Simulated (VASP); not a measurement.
# Cs2SO4 (Pnma) in VASP: single point with PBEsol

Aim: the single point of Cs2SO4 with PBEsol.

All numbers are computed with VASP 6.6.1; they aren't measurements. Logs are shortened: lines on timing, memory, paths and dates and some standing lists are left out, and cuts for length are marked.

**1. The cell of the first run**

Symmetry: Pnma, No. 62, orthorhombic system. Conventional cell: a = 8.228 Å, b = 6.204 Å, c = 10.883 Å, α = 90.00°, β = 90.00°, γ = 90.00°. Cs (site symmetry m) has 9 O at 3.01 to 3.35 Å and 3 S at 3.68 to 3.84 Å and 3 Cs at 4.08 Å within 4.1 Å. Cs (site symmetry m) has 11 O at 3.15 to 3.61 Å and 4 S at 3.55 to 3.71 Å and 3 Cs at 4.08 Å within 4.1 Å. S (site symmetry m) has 4 O at 1.49 to 1.50 Å within 2.0 Å. O (site symmetry m) has 1 S at 1.49 Å within 2.0 Å. O (site symmetry 1) has 1 S at 1.50 Å within 2.0 Å. O (site symmetry m) has 1 S at 1.50 Å within 2.0 Å.

**2. Single point, PBEsol**

INCAR

```
SYSTEM = Cs2SO4
  PREC = Accurate
  ENCUT = 520
  EDIFF = 1E-7
  ISMEAR = 0
  SIGMA = 0.01
  LREAL = Auto
  LASPH = .TRUE.
  NELM = 80
  ALGO = Normal
  ISIF = 2
  LWAVE = .FALSE.
  LCHARG = .FALSE.
  GGA = PS
  NBANDS = 116
```

KPOINTS

```
Automatic mesh
0
G
  3 3 2
  0 0 0
```

POSCAR

```
Cs2SO4
1.0
    8.2280178482      0.0000000000      0.0000000000
    0.0000000000      6.2039239931      0.0000000000
    0.0000000000      0.0000000000     10.8833413784
Cs S O
8 4 16
Direct
    0.9880718214      0.2500000000      0.3027692911
    0.0119281786      0.7500000000      0.6972307089
    0.4880718214      0.2500000000      0.1972307089
    0.5119281786      0.7500000000      0.8027692911
    0.6715215588      0.2500000000      0.5913706988
    0.3284784412      0.7500000000      0.4086293012
    0.1715215588      0.2500000000      0.9086293012
    0.8284784412      0.7500000000      0.0913706988
    0.2401572626      0.2500000000      0.5825074663
    0.7598427374      0.7500000000      0.4174925337
    0.7401572626      0.2500000000      0.9174925337
    0.2598427374      0.7500000000      0.0825074663
    0.0592791314      0.2500000000      0.5879142625
    0.9407208686      0.7500000000      0.4120857375
    0.5592791314      0.2500000000      0.9120857375
    0.4407208686      0.7500000000      0.0879142625
    0.3048079996      0.0531877488      0.6452138834
    0.6951920004      0.5531877488      0.3547861166
    0.8048079996      0.4468122512      0.8547861166
    0.1951920004      0.9468122512      0.1452138834
    0.6951920004      0.9468122512      0.3547861166
    0.3048079996      0.4468122512      0.6452138834
    0.1951920004      0.5531877488      0.1452138834
    0.8048079996      0.0531877488      0.8547861166
    0.2969277078      0.2500000000      0.4516437974
    0.7030722922      0.7500000000      0.5483562026
    0.7969277078      0.2500000000      0.0483562026
    0.2030722922      0.7500000000      0.9516437974
```

Potentials or basis: VASP PAW PBE potentials, release 64 (Cs_sv, S, O).

On the command line:

```console
cat potpaw_PBE.64/Cs_sv/POTCAR potpaw_PBE.64/S/POTCAR potpaw_PBE.64/O/POTCAR > POTCAR
mpirun -np 1 vasp_std > vasp.out
```

OUTCAR:

```text
SYSTEM = Cs2SO4
   PREC = Accurate
   ENCUT = 520
   EDIFF = 1E-7
   ISMEAR = 0
   LREAL = Auto
   LASPH = .TRUE.
   NELM = 80
   ISIF = 2
   GGA = PS

 ion  position               nearest neighbor table
   1  0.988  0.250  0.303-
   2  0.012  0.750  0.697-
   3  0.488  0.250  0.197-
   4  0.512  0.750  0.803-
   5  0.672  0.250  0.591-
   6  0.328  0.750  0.409-
   7  0.172  0.250  0.909-
   8  0.828  0.750  0.091-
   9  0.240  0.250  0.583-  13 1.49  17 1.50  22 1.50  25 1.50
  10  0.760  0.750  0.417-  14 1.49  18 1.50  21 1.50  26 1.50
  11  0.740  0.250  0.917-  15 1.49  19 1.50  24 1.50  27 1.50
  12  0.260  0.750  0.083-  16 1.49  20 1.50  23 1.50  28 1.50
  13  0.059  0.250  0.588-   9 1.49
  14  0.941  0.750  0.412-  10 1.49
  15  0.559  0.250  0.912-  11 1.49
  16  0.441  0.750  0.088-  12 1.49
  17  0.305  0.053  0.645-   9 1.50
  18  0.695  0.553  0.355-  10 1.50
[... 8 lines left out ...]
  27  0.797  0.250  0.048-  11 1.50
  28  0.203  0.750  0.952-  12 1.50

  LATTYP: Found a simple orthorhombic cell.
 ALAT       =     6.2039239931
 B/A-ratio  =     1.3262602600
 C/A-ratio  =     1.7542673622

  Lattice vectors:

 A1 = (   0.0000000000,  -6.2039239931,   0.0000000000)
 A2 = (   8.2280178482,   0.0000000000,   0.0000000000)
 A3 = (   0.0000000000,   0.0000000000,  10.8833413784)

Analysis of symmetry for initial positions (statically):
=====================================================================
 Subroutine PRICEL returns:
 Original cell was already a primitive cell.

 Routine SETGRP: Setting up the symmetry group for a
 simple orthorhombic supercell.

 Subroutine GETGRP returns: Found  8 space group operations
 (whereof  2 operations were pure point group operations)
 out of a pool of  8 trial point group operations.

The static configuration has the point symmetry S_2 .
 The point group associated with its full space group is D_2h.

Analysis of symmetry for dynamics (positions and initial velocities):
=====================================================================
 Subroutine PRICEL returns:
 Original cell was already a primitive cell.

 Routine SETGRP: Setting up the symmetry group for a
[... 141 lines left out ...]
   NELM   =     80;   NELMIN=  2; NELMDL= -5     # of ELM steps
   EDIFF  = 0.1E-06   stopping-criterion for ELM
   LREAL  =      T    real-space projection
   EDIFFG = 0.1E-05   stopping-criterion for IOM
   NSW    =      0    number of steps for IOM
   IBRION =     -1    ionic relax: 0-MD 1-quasi-New 2-CG
   NFREE  =      0    steps in history (QN), initial steepest desc. (CG)
   ISIF   =      2    stress and relaxation
   ISYM   =      2    0-nonsym 1-usesym 2-fastsym
   POTIM  = 0.5000    time-step for ionic-motion
   TEBEG  =    0.0;   TEEND  =   0.0 temperature during run
   PSTRESS=    0.0 pullay stress
   NELECT =     192.0000    total number of electrons
   NUPDOWN=      -1.0000    fix difference up-down
   EMIN   =  10.00;   EMAX   =-10.00  energy-range for DOS
   EFERMI =   0.00;   METHOD = LEGACY
   ISMEAR =     0;   SIGMA  =   0.01  broadening in eV -4-tet -1-fermi 0-gaus
   EFERMI_NEDOS =   21; number of points for ismear=-14 and -15
   IALGO  =     38    algorithm
   IMIX   =      4    mixing-type and parameters
     AMIX     =   0.40;   BMIX     =  1.00
     AMIX_MAG =   1.60;   BMIX_MAG =  1.00
  volume/ion in A,a.u.               =      19.84       133.89
  Fermi-wavevector in a.u.,A,eV,Ry     =   1.148860  2.171031 17.958060  1.319880
  Thomas-Fermi vector in A             =   2.285533
   LORBIT       =      0    0 simple, 1 ext, 2 COOP (PROOUT), +10 PAW based schemes
   GGA     = PS    functional components
   LHFCALC =     F    Hartree Fock is set to
   AEXX    =    0.0000 exact exchange contribution
   IVDW    =     0    specifies the selected vdW correction
   LEPSILON=     F    determine dielectric tensor
   LRPA    =     F    only Hartree local field effects (RPA)
 non-spin polarized calculation
 Gauss-broadening in eV      SIGMA  =   0.01
  energy-cutoff  :      520.00
  volume of cell :      555.55
 maximum number of plane-waves:     14984
 NGX is ok and might be reduce to    64
   NGX = 31   NGY = 23   NGZ = 41

 number of electron     192.0000055 magnetization

 Free energy of the ion-electron system (eV)
  ---------------------------------------------------
  ext. energy  EPLUGINS =         0.00000000
  ---------------------------------------------------
  free energy    TOTEN  =      -163.00923485 eV

  energy without entropy =     -163.00923485  energy(sigma->0) =     -163.00923485

 E-fermi :   0.4950     XC(G=0):  -9.1298

 val. band max:        0.3804120396   @ k =   0.0000   0.3333   0.0000
 cond. band min:       5.6601126994   @ k =   0.0000   0.0000   0.0000
 fundamental gap:      5.2797006597
 Fermi energy:         0.4950436216

 k-point     1 :       0.0000    0.0000    0.0000
  band No.  band energies     occupation
      1     -22.0818      2.00000
      2     -22.0607      2.00000
      3     -22.0511      2.00000
      4     -22.0503      2.00000
      5     -18.8310      2.00000
      6     -18.8066      2.00000
[... 877 lines left out ...]
    107       7.5620      0.00000
    108       7.5620      0.00000
 [bands above 108 left out]

------------------------ aborting loop because EDIFF is reached ----------------------------------------

  FORCE on cell =-STRESS in cart. coord.  units (eV):
  Direction    XX          YY          ZZ          XY          YZ          ZX
  --------------------------------------------------------------------------------------
  -------------------------------------------------------------------------------------
  Total       -1.0200699     -1.0235944     -1.0551381     -0.0000000      0.0000000      0.0000000
  in kB       -2.9418232     -2.9519877     -3.0429580     -0.0000000      0.0000000      0.0000000
  external PRESSURE =      -2.9789230 kB  Pullay stress =       0.0000000 kB

 VOLUME and BASIS-vectors are now :
 -----------------------------------------------------------------------------
  energy-cutoff  :      520.00
  volume of cell :      555.55
      direct lattice vectors                 reciprocal lattice vectors
     8.228017848  0.000000000  0.000000000     0.121535954  0.000000000  0.000000000
     0.000000000  6.203923993  0.000000000     0.000000000  0.161188306  0.000000000
     0.000000000  0.000000000 10.883341378     0.000000000  0.000000000  0.091883546

 POSITION                                       TOTAL-FORCE (eV/Angst)
 -----------------------------------------------------------------------------------
      8.12987      1.55098      3.29514        -0.000811     -0.000000     -0.011446
      0.09815      4.65294      7.58820         0.000811     -0.000000      0.011446
      4.01586      1.55098      2.14653        -0.000811     -0.000000      0.011446
      4.21215      4.65294      8.73681         0.000811     -0.000000     -0.011446
      5.52529      1.55098      6.43609         0.005133     -0.000000      0.003718
      2.70273      4.65294      4.44725        -0.005133     -0.000000     -0.003718
[... 20 lines left out ...]
      6.55714      1.55098      0.52628        -0.025880     -0.000000     -0.089809
      1.67088      4.65294     10.35706         0.025880     -0.000000      0.089809
 -----------------------------------------------------------------------------------
    total drift:                               -0.000000     -0.000000      0.000000

  FREE ENERGIE OF THE ION-ELECTRON SYSTEM (eV)
  ---------------------------------------------------
  free  energy   TOTEN  =      -163.0092348534 eV

  energy  without entropy=     -163.0092348534  energy(sigma->0) =     -163.00923485
```

OSZICAR:

```text
N       E                     dE             d eps       ncg     rms          rms(c)
DAV:   1     0.148577904269E+04    0.14858E+04   -0.93966E+04  1856   0.150E+03
DAV:   2    -0.542254919394E+02   -0.15400E+04   -0.14989E+04  2344   0.315E+02
DAV:   3    -0.183401702273E+03   -0.12918E+03   -0.12863E+03  2136   0.102E+02
DAV:   4    -0.185597103627E+03   -0.21954E+01   -0.21886E+01  2224   0.139E+01
DAV:   5    -0.185655057981E+03   -0.57954E-01   -0.57867E-01  2184   0.209E+00    0.842E+01
DAV:   6    -0.162618091717E+03    0.23037E+02   -0.11182E+02  2176   0.321E+01    0.534E+01
DAV:   7    -0.163081351672E+03   -0.46326E+00   -0.15528E+01  2304   0.110E+01    0.521E+00
DAV:   8    -0.163011040172E+03    0.70312E-01   -0.96145E-01  2144   0.311E+00    0.241E+00
DAV:   9    -0.163004113141E+03    0.69270E-02   -0.90131E-02  2232   0.942E-01    0.109E+00
DAV:  10    -0.163007512888E+03   -0.33997E-02   -0.27440E-02  2200   0.595E-01    0.195E-01
DAV:  11    -0.163008610685E+03   -0.10978E-02   -0.30186E-03  2344   0.208E-01    0.102E-01
DAV:  12    -0.163009103431E+03   -0.49275E-03   -0.14412E-03  2224   0.120E-01    0.568E-02
DAV:  13    -0.163009210064E+03   -0.10663E-03   -0.46782E-04  2512   0.840E-02    0.247E-02
DAV:  14    -0.163009231962E+03   -0.21899E-04   -0.80341E-05  2272   0.317E-02    0.129E-02
DAV:  15    -0.163009233780E+03   -0.18172E-05   -0.77923E-06  2176   0.947E-03    0.559E-03
DAV:  16    -0.163009235014E+03   -0.12340E-05   -0.18918E-06  2216   0.424E-03    0.261E-03
DAV:  17    -0.163009234843E+03    0.17058E-06   -0.29486E-07  1664   0.212E-03    0.161E-03
DAV:  18    -0.163009234853E+03   -0.10496E-07   -0.89107E-08  1280   0.105E-03
   1 F= -.16300923E+03 E0= -.16300923E+03  d E =-.535985E-60
```

stdout:

```text
POSCAR found type information on POSCAR CsS O
 POSCAR found :  3 types and      28 ions
 scaLAPACK will be used
 -----------------------------------------------------------------------------
|                                                                             |
|                                                                             |
|     You enforced a specific xc type in the INCAR file but a different       |
|     I HOPE YOU KNOW WHAT YOU ARE DOING!                                     |
|                                                                             |
 -----------------------------------------------------------------------------

 LDA part: xc-table for (Slater+PW92), standard interpolation
 POSCAR, INCAR and KPOINTS ok, starting setup
 FFT: planning ... GRIDC
 FFT: planning ... GRID_SOFT
 FFT: planning ... GRID
 WAVECAR not read
 entering main loop
```

Wall time 12 min (1 thread of Intel Xeon Platinum 8375C at 2.90GHz (Ice Lake), shared host); peak memory 0.73 GiB.

Results:

```yaml
Free_energy: -163.0092 eV
Pressure: -0.3 GPa
Largest_force: 0.101 eV/Å
Band_gap_on_the_k_mesh: 5.28 eV (least direct gap 5.29 eV)
```

Forces in eV/Å, atoms in the order of the input:
```
Cs  -0.001  0.000 -0.011
Cs   0.001  0.000  0.011
Cs  -0.001  0.000  0.011
Cs   0.001  0.000 -0.011
Cs   0.005  0.000  0.004
Cs  -0.005  0.000 -0.004
Cs   0.005  0.000 -0.004
Cs  -0.005  0.000  0.004
S   -0.002  0.000  0.001
S    0.002  0.000 -0.001
S   -0.002  0.000 -0.001
S    0.002  0.000  0.001
O    0.100  0.000 -0.003
O   -0.100  0.000  0.003
O    0.100  0.000  0.003
O   -0.100  0.000 -0.003
O   -0.030  0.081 -0.047
O    0.030  0.081  0.047
O   -0.030 -0.081  0.047
O    0.030 -0.081 -0.047
O    0.030 -0.081  0.047
O   -0.030 -0.081 -0.047
O    0.030  0.081 -0.047
O   -0.030  0.081  0.047
O   -0.026  0.000  0.090
O    0.026  0.000 -0.090
O   -0.026  0.000 -0.090
O    0.026  0.000  0.090
```

Caveat: the PAW data sets were made with another functional, which shifts forces and pressure a little; spin-orbit coupling is left out, which moves the levels of the heavy elements; an odd mesh through Γ misses points on the zone boundary, where band edges can lie.
